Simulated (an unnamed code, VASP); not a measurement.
# SrZrO3 in two plane-wave programs, part 2 of 2

Aim: how closely do two programs agree when they are given the same cell, functional and k mesh? The cell is taken from a series of runs on this material, whose earlier steps may have relaxed, scaled, displaced or heated it; both programs get it as it stands.

VASP 6.6.1 and the unnamed code.

So far: The starting structure; the unnamed code: single point, LDA.

### Step 3. VASP: single point, LDA

Level of this step: LDA; plane waves and PAW (Sr_sv, Zr_sv, O) (VASP).

The same cell, functional (in two slightly different forms), mesh and smearing now go to VASP, with its own data sets.

Lines of VASP's logs that name or quote its potential files are left out.

The input, INCAR:

```
SYSTEM = SrZrO3
PREC = Accurate
ENCUT = 520
EDIFF = 1E-06
NELM = 120
ISMEAR = -1
SIGMA = 0.02
LREAL = .FALSE.
ALGO = Normal
GGA = CA
NBANDS = 100
LASPH = .TRUE.
LORBIT = 11
LWAVE = .FALSE.
LCHARG = .FALSE.
ISIF = 2
GGA_COMPAT = .FALSE.
EFERMI = MIDGAP
KPAR = 4
```

The input, POSCAR:

```
SrZrO3
1.0
    5.8171000000      0.0000000000      0.0000000000
    0.0000000000      8.2048000000      0.0000000000
    0.0000000000      0.0000000000      5.9763000000
Sr Zr O
4 4 12
Direct
    0.4758000000      0.2500000000      0.9960000000
    0.5242000000      0.7500000000      0.0040000000
    0.0242000000      0.7500000000      0.4960000000
    0.9758000000      0.2500000000      0.5040000000
    0.0000000000      0.0000000000      0.0000000000
    0.0000000000      0.5000000000      0.0000000000
    0.5000000000      0.0000000000      0.5000000000
    0.5000000000      0.5000000000      0.5000000000
    0.7163000000      0.0363000000      0.7846000000
    0.2837000000      0.5363000000      0.2154000000
    0.7837000000      0.9637000000      0.2846000000
    0.2163000000      0.4637000000      0.7154000000
    0.2837000000      0.9637000000      0.2154000000
    0.7163000000      0.4637000000      0.7846000000
    0.2163000000      0.0363000000      0.7154000000
    0.7837000000      0.5363000000      0.2846000000
    0.0133000000      0.2500000000      0.0687000000
    0.9867000000      0.7500000000      0.9313000000
    0.4867000000      0.7500000000      0.5687000000
    0.5133000000      0.2500000000      0.4313000000
```

The input, KPOINTS:

```
Automatic mesh
0
Gamma
4 4 4
0 0 0
```

The projector-augmented-wave data sets are Sr_sv, Zr_sv and O (LDA family, release 64).

Started as:

```bash
$ mpirun -np 4 vasp_std
```

Numbers of over 12 decimals in the logs are rounded to 6 here.

The program printed:

```text
[banner, memory and clock lines left out]
running    4 mpi-ranks, on    1 nodes
 distrk:  each k-point on    1 cores,    4 groups
 distr:  one band on    1 cores,    1 groups

 POSCAR found type information on POSCAR SrZrO
 POSCAR found :  3 types and      20 ions
|                                                                             |
|               ----> ADVICE to this user running VASP <----                  |
|                                                                             |
|     You have a (more or less) 'large supercell' and for larger cells it     |
|     might be more efficient to use real-space projection operators.         |
|     Therefore, try LREAL= Auto in the INCAR file.                           |
|     Mind: For very accurate calculation, you might also keep the            |
|     reciprocal projection scheme (i.e. LREAL=.FALSE.).                      |
|                                                                             |

 LDA part: xc-table for (Slater(with rela. corr.)+CA(PZ))
 , standard interpolation
 POSCAR, INCAR and KPOINTS ok, starting setup
 FFT: planning ... GRIDC
 FFT: planning ... GRID_SOFT
 FFT: planning ... GRID
 WAVECAR not read
 entering main loop
       N       E                     dE             d eps       ncg     rms          rms(c)
DAV:   1     0.137937024839E+04    0.13794E+04   -0.86586E+04  5400   0.159E+03
DAV:   2    -0.880366968977E+02   -0.14674E+04   -0.14155E+04  6580   0.422E+02
DAV:   3    -0.203408388778E+03   -0.11537E+03   -0.11473E+03  6896   0.112E+02
DAV:   4    -0.210936475462E+03   -0.75281E+01   -0.75176E+01  8520   0.234E+01
DAV:   5    -0.211392528101E+03   -0.45605E+00   -0.45598E+00  7448   0.417E+00    0.595E+01
DAV:   6    -0.182099650806E+03    0.29293E+02   -0.16334E+02  6384   0.407E+01    0.369E+01
DAV:   7    -0.181672740561E+03    0.42691E+00   -0.14856E+01  7336   0.117E+01    0.207E+01
DAV:   8    -0.181444679965E+03    0.22806E+00   -0.20575E+00  6952   0.500E+00    0.221E+00
DAV:   9    -0.181420690519E+03    0.23989E-01   -0.35317E-01  7520   0.176E+00    0.121E+00
DAV:  10    -0.181422817166E+03   -0.21266E-02   -0.88840E-02  7268   0.117E+00    0.581E-01
DAV:  11    -0.181420421079E+03    0.23961E-02   -0.18873E-02  6832   0.500E-01    0.118E-01
DAV:  12    -0.181420449391E+03   -0.28313E-04   -0.13857E-03  7504   0.131E-01    0.106E-01
DAV:  13    -0.181420437698E+03    0.11693E-04   -0.19638E-04  7216   0.509E-02    0.155E-02
DAV:  14    -0.181420438439E+03   -0.74021E-06   -0.16799E-05  7504   0.157E-02    0.120E-02
DAV:  15    -0.181420438025E+03    0.41329E-06   -0.35947E-06  5096   0.617E-03
   1 F= -.18142044E+03 E0= -.18142044E+03  d E =0.000000E+00
```

Hardware: 4 MPI ranks of Intel Xeon at 2.60GHz (Ice Lake), shared host.

From OUTCAR (step 3):

```text
ion  position               nearest neighbor table
   1  0.476  0.250  0.996-   9 2.57  14 2.57  20 2.61  17 2.73  12 2.86  15 2.86  10 2.91  13 2.91
                            17 3.16  20 3.38  16 3.42  11 3.42   6 3.45   5 3.45   8 3.61   7 3.61
   2  0.524  0.750  0.004-  10 2.57  13 2.57  19 2.61  18 2.73  11 2.86  16 2.86  14 2.91   9 2.91
                            18 3.16  19 3.38  12 3.42  15 3.42   6 3.45   5 3.45   8 3.61   7 3.61
   3  0.024  0.750  0.496-  11 2.57  16 2.57  18 2.61  19 2.73  13 2.86  10 2.86  15 2.91  12 2.91
                            19 3.16  18 3.38   9 3.42  14 3.42   7 3.45   8 3.45   5 3.61   6 3.61
   4  0.976  0.250  0.504-  12 2.57  15 2.57  17 2.61  20 2.73  14 2.86   9 2.86  11 2.91  16 2.91
                            20 3.16  17 3.38  13 3.42  10 3.42   7 3.45   8 3.45   5 3.61   6 3.61
   5  0.000  0.000  0.000-  17 2.09  18 2.09   9 2.11  13 2.11  11 2.14  15 2.14   1 3.45   2 3.45
                             3 3.61   4 3.61   4 3.65   3 3.65   2 3.68   1 3.68
   6  0.000  0.500  0.000-  17 2.09  18 2.09  10 2.11  14 2.11  12 2.14  16 2.14   1 3.45   2 3.45
                             3 3.61   4 3.61   4 3.65   3 3.65   2 3.68   1 3.68
   7  0.500  0.000  0.500-  19 2.09  20 2.09  11 2.11  15 2.11  13 2.14   9 2.14   3 3.45   4 3.45
                             1 3.61   2 3.61   2 3.65   1 3.65   3 3.68   4 3.68
   8  0.500  0.500  0.500-  19 2.09  20 2.09  12 2.11  16 2.11  14 2.14  10 2.14   3 3.45   4 3.45
                             1 3.61   2 3.61   2 3.65   1 3.65   3 3.68   4 3.68
   9  0.716  0.036  0.785-   5 2.11   7 2.14   1 2.57   4 2.86   2 2.91   3 3.42
  10  0.284  0.536  0.215-   6 2.11   8 2.14   2 2.57   3 2.86   1 2.91   4 3.42
  11  0.784  0.964  0.285-   7 2.11   5 2.14   3 2.57   2 2.86   4 2.91   1 3.42
  12  0.216  0.464  0.715-   8 2.11   6 2.14   4 2.57   1 2.86   3 2.91   2 3.42
  13  0.284  0.964  0.215-   5 2.11   7 2.14   2 2.57   3 2.86   1 2.91   4 3.42
  14  0.716  0.464  0.785-   6 2.11   8 2.14   1 2.57   4 2.86   2 2.91   3 3.42
  15  0.216  0.036  0.715-   7 2.11   5 2.14   4 2.57   1 2.86   3 2.91   2 3.42
  16  0.784  0.536  0.285-   8 2.11   6 2.14   3 2.57   2 2.86   4 2.91   1 3.42
  17  0.013  0.250  0.069-   5 2.09   6 2.09   4 2.61   1 2.73   1 3.16   4 3.38
  18  0.987  0.750  0.931-   5 2.09   6 2.09   3 2.61   2 2.73   2 3.16   3 3.38
  19  0.487  0.750  0.569-   7 2.09   8 2.09   2 2.61   3 2.73   3 3.16   2 3.38
  20  0.513  0.250  0.431-   7 2.09   8 2.09   1 2.61   4 2.73   4 3.16   1 3.38

  LATTYP: Found a simple orthorhombic cell.
 ALAT       =     5.8171000000
 B/A-ratio  =     1.0273675887
 C/A-ratio  =     1.4104622578

 Subroutine GETGRP returns: Found  8 space group operations
 (whereof  2 operations were pure point group operations)

The static configuration has the point symmetry S_2 .
 The point group associated with its full space group is D_2h.

 Found     27 irreducible k-points:

   k-points           NKPTS =     27   k-points in BZ     NKDIM =     27   number of bands    NBANDS=    100

   dimension x,y,z NGX =    48 NGY =   64 NGZ =   48
   dimension x,y,z NGXF=    96 NGYF=  128 NGZF=   96

   ENCUT  =  520.0 eV  38.22 Ry    6.18 a.u.  10.82 15.26 11.11*2*pi/ulx,y,z

   NELECT =     160.0000    total number of electrons

 k-points in reciprocal lattice and weights: Automatic mesh
   0.00000000  0.00000000  0.00000000       0.016
   0.25000000  0.00000000  0.00000000       0.031
   0.50000000  0.00000000  0.00000000       0.016
   0.00000000  0.25000000  0.00000000       0.031
   0.25000000  0.25000000  0.00000000       0.062
   0.50000000  0.25000000  0.00000000       0.031
   0.00000000  0.50000000  0.00000000       0.016
   0.25000000  0.50000000  0.00000000       0.031
   0.50000000  0.50000000  0.00000000       0.016
[...]
0.25000000  0.50000000  0.50000000       0.031
   0.50000000  0.50000000  0.50000000       0.016

 average (electrostatic) potential at core
       1 -35.0000       2 -35.0000       3 -35.0000       4 -35.0000       5 -78.4531
       6 -78.4531       7 -78.4531       8 -78.4531       9 -70.7574      10 -70.7574
      11 -70.7574      12 -70.7574      13 -70.7574      14 -70.7574      15 -70.7574
      16 -70.7574      17 -70.8148      18 -70.8148      19 -70.8148      20 -70.8148

 E-fermi :   4.7616

 k-point     1 :       0.0000    0.0000    0.0000
  band No.  band energies     occupation
    ...
     76       2.8578      2.00000
     77       2.9453      2.00000
     78       2.9621      2.00000
     79       3.0004      2.00000
     80       3.0014      2.00000
     81       6.4987      0.00000
     82       6.6115      0.00000
     83       6.7261      0.00000
     84       6.9877      0.00000
     85       8.1236      0.00000
    ...

 k-point     2 :       0.2500    0.0000    0.0000
  band No.  band energies     occupation
    ...
     76       2.7465      2.00000
     77       2.7532      2.00000
     78       2.8871      2.00000
     79       2.9468      2.00000
     80       2.9674      2.00000
     81       6.8140      0.00000
     82       7.0898      0.00000
     83       7.0986      0.00000
     84       7.4175      0.00000
     85       8.1468      0.00000
    ...

 k-point     3 :       0.5000    0.0000    0.0000
  band No.  band energies     occupation
    ...
     76       2.5884      2.00000
     77       2.7104      2.00000
     78       2.7104      2.00000
     79       2.7705      2.00000
     80       2.7705      2.00000
     81       7.5267      0.00000
     82       7.5267      0.00000
     83       7.8572      0.00000
     84       7.8572      0.00000
     85       8.0174      0.00000
    ...

  Total      -13.7339307    -12.7816832    -24.2227448      0.0000000      0.0000000     -0.0000000
  in kB      -77.1433535    -71.7945891   -136.0589193      0.0000000      0.0000000     -0.0000000
  external PRESSURE =     -94.9989539 kB  Pullay stress =       0.0000000 kB

  energy-cutoff  :      520.00
  volume of cell :      285.24
      direct lattice vectors                 reciprocal lattice vectors
     5.817100000  0.000000000  0.000000000     0.171906964  0.000000000  0.000000000
     0.000000000  8.204800000  0.000000000     0.000000000  0.121879875  0.000000000
     0.000000000  0.000000000  5.976300000     0.000000000  0.000000000  0.167327611

 POSITION                                       TOTAL-FORCE (eV/Angst)
 -----------------------------------------------------------------------------------
      2.76778      2.05120      5.95239        -0.001650     -0.000000      0.026018
      3.04932      6.15360      0.02391         0.001650     -0.000000     -0.026018
      0.14077      6.15360      2.96424         0.001650     -0.000000      0.026018
      5.67633      2.05120      3.01206        -0.001650     -0.000000     -0.026018
      0.00000      0.00000      0.00000        -0.000000     -0.000000     -0.000000
      0.00000      4.10240      0.00000        -0.000000     -0.000000     -0.000000
      2.90855      0.00000      2.98815        -0.000000     -0.000000     -0.000000
      2.90855      4.10240      2.98815        -0.000000     -0.000000     -0.000000
      4.16679      0.29783      4.68900        -0.076981     -0.004670     -0.124631
      1.65031      4.40023      1.28730         0.076981     -0.004670      0.124631
      4.55886      7.90697      1.70085         0.076981      0.004670     -0.124631
      1.25824      3.80457      4.27545        -0.076981      0.004670      0.124631
      1.65031      7.90697      1.28730         0.076981      0.004670      0.124631
      4.16679      3.80457      4.68900        -0.076981      0.004670     -0.124631
      1.25824      0.29783      4.27545        -0.076981     -0.004670      0.124631
      4.55886      4.40023      1.70085         0.076981     -0.004670     -0.124631
      0.07737      2.05120      0.41057         0.109470     -0.000000      0.093195
      5.73973      6.15360      5.56573        -0.109470     -0.000000     -0.093195
      2.83118      6.15360      3.39872        -0.109470     -0.000000      0.093195
      2.98592      2.05120      2.57758         0.109470     -0.000000     -0.093195
 -----------------------------------------------------------------------------------
    total drift:                               -0.000000      0.000000     -0.000000

  FREE ENERGIE OF THE ION-ELECTRON SYSTEM (eV)
  ---------------------------------------------------
  free  energy   TOTEN  =      -181.4204380253 eV

  energy  without entropy=     -181.4204380253  energy(sigma->0) =     -181.42043803

 total charge
# of ion       s       p       d       tot
------------------------------------------
    1        2.000   5.774   0.200   7.973
    2        2.000   5.774   0.200   7.973
    3        2.000   5.774   0.200   7.973
    4        2.000   5.774   0.200   7.973
    5        2.197   6.077   1.412   9.686
    6        2.197   6.077   1.412   9.686
    7        2.197   6.077   1.412   9.686
    8        2.197   6.077   1.412   9.686
    9        1.547   3.452   0.000   5.000
   10        1.547   3.452   0.000   5.000
   11        1.547   3.452   0.000   5.000
   12        1.547   3.452   0.000   5.000
   13        1.547   3.452   0.000   5.000
   14        1.547   3.452   0.000   5.000
   15        1.547   3.452   0.000   5.000
   16        1.547   3.452   0.000   5.000
   17        1.550   3.465   0.000   5.015
   18        1.550   3.465   0.000   5.015
   19        1.550   3.465   0.000   5.015
   20        1.550   3.465   0.000   5.015
--------------------------------------------------
tot         35.365  88.884   6.447 130.696

[... 3 further parts left out ...]
```

The run ends at a pressure of -9.50 GPa, with forces up to 0.15 eV/Å.

### Step 4. Comparison

Known differences besides the potentials themselves: the two LDA forms differ slightly; the cutoff is 930 eV in the unnamed code and 520 eV in VASP; VASP's log shows a relativistic correction to its local exchange, the unnamed code's none. Total energies have different zeros and are not compared.

The two programs side by side:

```tsv
quantity	unnamed code	VASP	difference
gap on the k mesh (eV)	3.491	3.474	+0.017
```

Forces on 9 of the 20 atoms, those with the largest forces and the largest differences (eV/Å; atoms numbered as in POSCAR):

```tsv
atom	unnamed code x, y, z	VASP x, y, z
O11	0.079, 0.000, -0.118	0.077, 0.005, -0.125
O13	0.079, 0.000, 0.118	0.077, 0.005, 0.125
O14	-0.079, 0.000, -0.118	-0.077, 0.005, -0.125
O15	-0.079, 0.000, 0.118	-0.077, -0.005, 0.125
O16	0.079, 0.000, -0.118	0.077, -0.005, -0.125
O17	0.116, 0.000, 0.093	0.109, 0.000, 0.093
O18	-0.116, 0.000, -0.093	-0.109, 0.000, -0.093
O19	-0.116, 0.000, 0.093	-0.109, 0.000, 0.093
O20	0.116, 0.000, -0.093	0.109, 0.000, -0.093
```

The forces differ by 3.8 meV/Å r.m.s., which is 5.8 % of the r.m.s. force of 0.065 eV/Å (both taken over all components). A gap on the mesh is an upper bound, since the band edges may lie between its points.

### Step 5. What came out

```
r.m.s. force difference (single point, LDA) : 3.8 meV/Å
```

The r.m.s. force difference is 3.8 meV/Å (single point, LDA), within the 12 meV/Å picked in this series as the mark of a large difference. Such differences can come from data sets, numerical settings and the points named under the comparisons, not from the functional's error against experiment.

[Lines on the potential files, build, host, timing and source positions are cut from VASP's logs without a mark.]

[Logs are printed without paths, hosts, clocks, repeated set-up lines and the standing remarks that a program may print on its own settings, such as how far it seeks lower states.]

[Hosts, paths, dates, database ids (printed as entryN), source tags and the programs' standing remarks are cut or masked in the printed files.]

[VASP runs that did not converge can be left out without a line of their own.]
